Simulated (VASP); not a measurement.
# Sn3Bi (I4/mmm) in VASP: single point with PBEsol

Aim: the single point of Sn3Bi with PBEsol.

Everything below comes from runs of VASP 6.6.1. Logs are shortened: lines on timing, memory, paths and dates and some standing lists are left out, and cuts for length are marked.

### Step 1. The cell of the first run

It takes space group I4/mmm (No. 139, tetragonal). Conventional cell: a = 4.776 Å, b = 4.776 Å, c = 9.692 Å, α = 90.00°, β = 90.00°, γ = 90.00°. Within 4.4 Å of Sn (site symmetry 4/mmm) lie 4 Bi at 3.38 Å and 8 Sn at 3.40 Å. Sn (site symmetry -4m2) has 8 Sn at 3.38 to 3.40 Å and 4 Bi at 3.40 Å within 4.4 Å. Bi (site symmetry 4/mmm) has 12 Sn at 3.38 to 3.40 Å within 4.4 Å.

### Step 2. Single point, PBEsol

POSCAR reads:

```
Sn3Bi
1.0
   -2.3879790362      2.3879790362      4.8458600648
    2.3879790362     -2.3879790362      4.8458600648
    2.3879790362      2.3879790362     -4.8458600648
Sn Bi
3 1
Direct
    0.5000000000      0.5000000000      0.0000000000
    0.2500000000      0.7500000000      0.5000000000
    0.7500000000      0.2500000000      0.5000000000
    0.0000000000      0.0000000000      0.0000000000
```

INCAR.step1 reads:

```
SYSTEM = Sn3Bi
ALGO = Fast ; EDIFF = 1E-6
ENCUT = 520 ; GGA = PS
ISIF = 2 ; ISMEAR = 0
LASPH = .True. ; LCHARG = .True.
LREAL = .False. ; LWAVE = .False.
NBANDS = 36 ; NELM = 100
PREC = Accurate ; SIGMA = 0.1
```

KPOINTS.step1 reads:

```
k-points
0
Gamma
  12 12 12
  0 0 0
```

INCAR.step2 reads:

```
SYSTEM = Sn3Bi
ALGO = Fast ; EDIFF = 1E-6
ENCUT = 520 ; GGA = PS
ICHARG = 11 ; ISIF = 2
ISMEAR = -5 ; LASPH = .True.
LCHARG = .False. ; LORBIT = 11
LREAL = .False. ; LWAVE = .False.
NBANDS = 36 ; NEDOS = 2001
NELM = 100 ; PREC = Accurate
SIGMA = 0.1
```

KPOINTS.step2 reads:

```
k-points
0
Gamma
  18 18 18
  0 0 0
```

Potentials or basis: VASP PAW PBE potentials, release 64 (Sn_d, Bi_d).

Command:

```bash
$ cat potpaw_PBE.64/Sn_d/POTCAR potpaw_PBE.64/Bi_d/POTCAR > POTCAR
$ cp INCAR.step1 INCAR
$ cp KPOINTS.step1 KPOINTS
$ mpirun -np 1 vasp_std > vasp.out
$ cp INCAR.step2 INCAR
$ cp KPOINTS.step2 KPOINTS
$ mpirun -np 1 vasp_std > vasp.out
```

OUTCAR:

```text
SYSTEM = Sn3Bi
   EDIFF = 1E-6
   ENCUT = 520
   GGA = PS
   ICHARG = 11
   ISIF = 2
   ISMEAR = -5
   LASPH = .True.
   LORBIT = 11
   LREAL = .False.
   NELM = 100
   PREC = Accurate

 ion  position               nearest neighbor table
   1  0.500  0.500  0.000-   4 3.38   4 3.38   4 3.38   4 3.38   3 3.40   2 3.40   3 3.40   3 3.40
                             2 3.40   2 3.40   3 3.40   2 3.40
   2  0.250  0.750  0.500-   3 3.38   3 3.38   3 3.38   3 3.38   4 3.40   1 3.40   4 3.40   1 3.40
                             4 3.40   4 3.40   1 3.40   1 3.40
   3  0.750  0.250  0.500-   2 3.38   2 3.38   2 3.38   2 3.38   4 3.40   1 3.40   4 3.40   4 3.40
                             1 3.40   1 3.40   4 3.40   1 3.40
   4  0.000  0.000  0.000-   1 3.38   1 3.38   1 3.38   1 3.38   3 3.40   2 3.40   3 3.40   2 3.40
                             3 3.40   3 3.40   2 3.40   2 3.40

  LATTYP: Found a body centered tetragonal cell.
 ALAT       =     4.7759580724
 C/A-ratio  =     2.0292724481

  Lattice vectors:

 A1 = (  -2.3879790362,   2.3879790362,   4.8458600648)
 A2 = (   2.3879790362,  -2.3879790362,   4.8458600648)
 A3 = (   2.3879790362,   2.3879790362,  -4.8458600648)

Analysis of symmetry for initial positions (statically):
=====================================================================
 Subroutine PRICEL returns:
 Original cell was already a primitive cell.

 Routine SETGRP: Setting up the symmetry group for a
 body centered tetragonal supercell.

 Subroutine GETGRP returns: Found 16 space group operations
 (whereof 16 operations were pure point group operations)
 out of a pool of 16 trial point group operations.

The static configuration has the point symmetry D_4h.

Analysis of symmetry for dynamics (positions and initial velocities):
=====================================================================
 Subroutine PRICEL returns:
 Original cell was already a primitive cell.

 Routine SETGRP: Setting up the symmetry group for a
 body centered tetragonal supercell.

 Subroutine GETGRP returns: Found 16 space group operations
 (whereof 16 operations were pure point group operations)
 out of a pool of 16 trial point group operations.

The dynamic configuration has the point symmetry D_4h.

 Subroutine INISYM returns: Found 16 space group operations
 (whereof 16 operations are pure point group operations),
 and found     1 'primitive' translations

----------------------------------------------------------------------------------------

                                     Primitive cell

  volume of cell :     110.5330

  direct lattice vectors                    reciprocal lattice vectors
    -2.387979036  2.387979036  4.845860065     0.000000000  0.209382073  0.103180858
     2.387979036 -2.387979036  4.845860065     0.209382073  0.000000000  0.103180858
     2.387979036  2.387979036 -4.845860065     0.209382073  0.209382073  0.000000000

  length of vectors
     5.906542772  5.906542772  5.906542772     0.233424810  0.233424810  0.296110967

  position of ions in fractional coordinates (direct lattice)
     0.500000000  0.500000000  0.000000000
     0.250000000  0.750000000  0.500000000
     0.750000000  0.250000000  0.500000000
     0.000000000  0.000000000  0.000000000

  ion indices of the primitive-cell ions
   primitive index   ion index
                 1           1
                 2           2
                 3           3
                 4           4

----------------------------------------------------------------------------------------

 KPOINTS: k-points

Automatic generation of k-mesh.
 Grid dimensions read from file:
 generate k-points for:   18   18   18

 Generating k-lattice:

  Cartesian coordinates                     Fractional coordinates (reciprocal lattice)
     0.000000000  0.011632337  0.005732270     0.055555556  0.000000000  0.000000000
     0.011632337  0.000000000  0.005732270     0.000000000  0.055555556  0.000000000
     0.011632337  0.011632337  0.000000000     0.000000000  0.000000000  0.055555556

  Length of vectors
     0.012968045  0.012968045  0.016450609

  Shift w.r.t. Gamma in fractional coordinates (k-lattice)
     0.000000000  0.000000000  0.000000000

 TETIRR: Found   7414 inequivalent tetrahedra from    34992

 Subroutine IBZKPT returns following result:
 ===========================================

 Found    480 irreducible k-points:

 Following reciprocal coordinates:
            Coordinates               Weight
  0.000000  0.000000  0.000000      1.000000
  0.055556  0.000000  0.000000      8.000000
  0.111111  0.000000  0.000000      8.000000
  0.166667  0.000000 -0.000000      8.000000
  0.222222  0.000000 -0.000000      8.000000
  0.277778  0.000000  0.000000      8.000000
[... 16 lines left out ...]
 -0.277778  0.055556  0.000000     16.000000
 -0.222222  0.055556  0.000000     16.000000
 [... further k-points ...]
   k-points           NKPTS =    480   k-points in BZ     NKDIM =    480   number of bands    NBANDS=     36
   number of dos      NEDOS =   2001   number of ions     NIONS =      4
   total plane-waves  NPLWV = 110592
   dimension x,y,z NGX =    48 NGY =   48 NGZ =   48
   dimension x,y,z NGXF=    96 NGYF=   96 NGZF=   96
   ions per type =               3   1
   NGX,Y,Z   is equivalent  to a cutoff of  13.51, 13.51, 13.51 a.u.
   NGXF,Y,Z  is equivalent  to a cutoff of  27.02, 27.02, 27.02 a.u.
 SYSTEM =  Sn3Bi
   PREC   = accura    normal or accurate (medium, high low for compatibility)
   ISTART =      0    job   : 0-new  1-cont  2-samecut
   ICHARG =     11    charge: 1-file 2-atom 10-const
   ISPIN  =      1    spin polarized calculation?
   LNONCOLLINEAR =      F non collinear calculations
   LSORBIT =      F    spin-orbit coupling
   LASPH  =      T    aspherical Exc in radial PAW
   ENCUT  =  520.0 eV  38.22 Ry    6.18 a.u.  10.98 10.98 10.98*2*pi/ulx,y,z
   NELM   =    100;   NELMIN=  2; NELMDL=  0     # of ELM steps
   EDIFF  = 0.1E-05   stopping-criterion for ELM
   LREAL  =      F    real-space projection
   EDIFFG = 0.1E-04   stopping-criterion for IOM
   NSW    =      0    number of steps for IOM
   IBRION =     -1    ionic relax: 0-MD 1-quasi-New 2-CG
   NFREE  =      0    steps in history (QN), initial steepest desc. (CG)
   ISIF   =      2    stress and relaxation
   ISYM   =      2    0-nonsym 1-usesym 2-fastsym
   POTIM  = 0.5000    time-step for ionic-motion
   TEBEG  =    0.0;   TEEND  =   0.0 temperature during run
   PSTRESS=    0.0 pullay stress
   NELECT =      57.0000    total number of electrons
   NUPDOWN=      -1.0000    fix difference up-down
   EMIN   =  10.00;   EMAX   =-10.00  energy-range for DOS
   EFERMI =   0.00;   METHOD = LEGACY
   ISMEAR =    -5;   SIGMA  =   0.10  broadening in eV -4-tet -1-fermi 0-gaus
   EFERMI_NEDOS =   21; number of points for ismear=-14 and -15
   IALGO  =     68    algorithm
   IMIX   =      4    mixing-type and parameters
     AMIX     =   0.40;   BMIX     =  1.00
     AMIX_MAG =   1.60;   BMIX_MAG =  1.00
  volume/ion in A,a.u.               =      27.63       186.48
  Fermi-wavevector in a.u.,A,eV,Ry     =   1.312812  2.480855 23.449300  1.723475
  Thomas-Fermi vector in A             =   2.443178
   LORBIT       =     11    0 simple, 1 ext, 2 COOP (PROOUT), +10 PAW based schemes
   GGA     = PS    functional components
   LHFCALC =     F    Hartree Fock is set to
   AEXX    =    0.0000 exact exchange contribution
   IVDW    =     0    specifies the selected vdW correction
   LEPSILON=     F    determine dielectric tensor
   LRPA    =     F    only Hartree local field effects (RPA)
 non-spin polarized calculation
 RMM-DIIS sequential band-by-band and
 Fermi weights with tetrahedron method with Bloechl corrections
  energy-cutoff  :      520.00
  volume of cell :      110.53
 maximum number of plane-waves:      3016
 NGX is ok and might be reduce to    48

 number of electron      57.0000004 magnetization

 Free energy of the ion-electron system (eV)
  ---------------------------------------------------
  ext. energy  EPLUGINS =         0.00000000
  ---------------------------------------------------
  free energy    TOTEN  =       -16.88254350 eV

  energy without entropy =      -16.88254350  energy(sigma->0) =      -16.88254350

 E-fermi :   8.2285     XC(G=0): -10.5740

 val. band max:        8.3477699571   @ k =  -0.2778  -0.2778   0.2778
 cond. band min:       8.0084540098   @ k =   0.4444   0.0556   0.0556
 fundamental gap:     -0.3393159472
 Fermi energy:         8.2285296366

 k-point     1 :       0.0000    0.0000    0.0000
  band No.  band energies     occupation
      1     -14.6973      2.00000
      2     -14.6904      2.00000
      3     -14.6904      2.00000
      4     -14.6889      2.00000
      5     -14.6874      2.00000
      6     -13.3529      2.00000
[... 28 lines left out ...]
     35      13.9489      0.00000
     36      15.3030      0.00000

 k-point     2 :       0.0556    0.0000    0.0000
  band No.  band energies     occupation
      1     -14.6971      2.00000
      2     -14.6905      2.00000
      3     -14.6904      2.00000
      4     -14.6888      2.00000
      5     -14.6873      2.00000
      6     -13.3514      2.00000
[... 28 lines left out ...]
     35      14.1080      0.00000
     36      15.0884      0.00000

 k-point     3 :       0.1111    0.0000    0.0000
  band No.  band energies     occupation
      1     -14.6963      2.00000
      2     -14.6906      2.00000
      3     -14.6905      2.00000
      4     -14.6884      2.00000
      5     -14.6869      2.00000
      6     -13.3467      2.00000
[... 28 lines left out ...]
     35      14.5000      0.00000
     36      14.5770      0.00000

 k-point     4 :       0.1667    0.0000   -0.0000
  band No.  band energies     occupation
      1     -14.6952      2.00000
      2     -14.6907      2.00000
      3     -14.6906      2.00000
      4     -14.6881      2.00000
      5     -14.6861      2.00000
      6     -13.3391      2.00000
[... 28 lines left out ...]
     35      14.1669      0.00000
     36      14.6315      0.00000

 k-point     5 :       0.2222    0.0000   -0.0000
  band No.  band energies     occupation
      1     -14.6938      2.00000
      2     -14.6909      2.00000
      3     -14.6907      2.00000
      4     -14.6877      2.00000
      5     -14.6851      2.00000
      6     -13.3287      2.00000
[... 655 lines left out ...]
 k-point    22 :      -0.3333    0.0556    0.0000
  band No.  band energies     occupation
      1     -14.6916      2.00000
      2     -14.6909      2.00000
      3     -14.6905      2.00000
      4     -14.6870      2.00000
      5     -14.6826      2.00000
      6     -13.3038      2.00000
[... 28 lines left out ...]
     35      12.6294      0.00000
     36      14.3529      0.00000

 k-point    23 :      -0.2778    0.0556    0.0000
  band No.  band energies     occupation
      1     -14.6925      2.00000
      2     -14.6910      2.00000
      3     -14.6906      2.00000
      4     -14.6872      2.00000
      5     -14.6838      2.00000
      6     -13.3168      2.00000
[... 28 lines left out ...]
     35      13.3159      0.00000
     36      14.4734      0.00000

 k-point    24 :      -0.2222    0.0556    0.0000
  band No.  band energies     occupation
      1     -14.6938      2.00000
      2     -14.6908      2.00000
      3     -14.6905      2.00000
      4     -14.6875      2.00000
      5     -14.6850      2.00000
      6     -13.3287      2.00000
[... 28 lines left out ...]
     35      13.9660      0.00000
     36      14.8744      0.00000

 [... further k-points ...]

------------------------ aborting loop because EDIFF is reached ----------------------------------------

  FORCE on cell =-STRESS in cart. coord.  units (eV):
  Direction    XX          YY          ZZ          XY          YZ          ZX
  --------------------------------------------------------------------------------------
  -------------------------------------------------------------------------------------
  Total        0.0106126      0.0106126      0.1157992      0.0000000      0.0000000      0.0000000
  in kB        0.1538293      0.1538293      1.6785110      0.0000000      0.0000000      0.0000000
  external PRESSURE =       0.6620565 kB  Pullay stress =       0.0000000 kB

 VOLUME and BASIS-vectors are now :
 -----------------------------------------------------------------------------
  energy-cutoff  :      520.00
  volume of cell :      110.53
      direct lattice vectors                 reciprocal lattice vectors
    -2.387979036  2.387979036  4.845860065     0.000000000  0.209382073  0.103180858
     2.387979036 -2.387979036  4.845860065     0.209382073  0.000000000  0.103180858
     2.387979036  2.387979036 -4.845860065     0.209382073  0.209382073  0.000000000

 POSITION                                       TOTAL-FORCE (eV/Angst)
 -----------------------------------------------------------------------------------
      0.00000      0.00000      4.84586        -0.000000     -0.000000      0.000000
      2.38798      0.00000      2.42293         0.000000      0.000000     -0.000000
      0.00000      2.38798      2.42293         0.000000      0.000000      0.000000
      0.00000      0.00000      0.00000        -0.000000     -0.000000      0.000000
 -----------------------------------------------------------------------------------
    total drift:                                0.000000     -0.000000      0.000000

  FREE ENERGIE OF THE ION-ELECTRON SYSTEM (eV)
  ---------------------------------------------------
  free  energy   TOTEN  =       -16.8825435035 eV

  energy  without entropy=      -16.8825435035  energy(sigma->0) =      -16.88254350

 total charge

# of ion       s       p       d       tot
------------------------------------------
    1        1.303   0.879   9.974  12.156
    2        1.310   0.856   9.976  12.142
    3        1.310   0.856   9.976  12.142
    4        1.547   1.298   9.928  12.774
--------------------------------------------------
tot          5.470   3.889  39.855  49.214
```

It took 55 min on 1 thread of Intel Xeon 8259CL, shared host; peak memory 1.5 GiB.

What came out:

| Item | Value |
| --- | --- |
| Valence electrons inside the program's atomic spheres | Sn 12.16, 12.14 (each value once); Bi 12.77 |

Caveat: the PAW data sets were made with another functional, which shifts forces and pressure a little; spin-orbit coupling is left out, which moves the levels of the heavy elements.
